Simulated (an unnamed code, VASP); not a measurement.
Two plane-wave programs on ScCd

```xyz
2
Lattice="3.5263 0.0000 0.0000 0.0000 3.5263 0.0000 0.0000 0.0000 3.5263" Properties=species:S:1:pos:R:3 pbc="T T T"
Sc    1.7631    1.7631    1.7631
Cd    0.0000    0.0000    0.0000
```

The cell comes from a database or a generator and needn't be the stable form of this composition.

Alike in both runs: task single point; functional PBEsol; k mesh 6 × 6 × 6; occupations gaussian, width 0.1 eV; no spin polarisation.

```csv
,VASP,unnamed code
version,VASP 6.6.1,unnamed code
potentials or method,"VASP PAW PBE potentials, release 64 (Sc_sv, Cd)","scalar-relativistic, plane waves, PAW"
plane-wave cutoff (eV),520,420
valence electrons in the cell,23,31
```

```tsv
	VASP	unnamed code	unnamed code less VASP
gap on the k mesh at the Fermi level (eV)	none	none	-
pressure (GPa)	-2.4	-2.5	-0.12
```

A gap of «none» marks a metal or a gap that the smearing closes. The two sets of potentials don't hold the same shells in valence.

Caveats: the PAW data sets were made with another functional, which shifts forces and pressure a little (VASP).
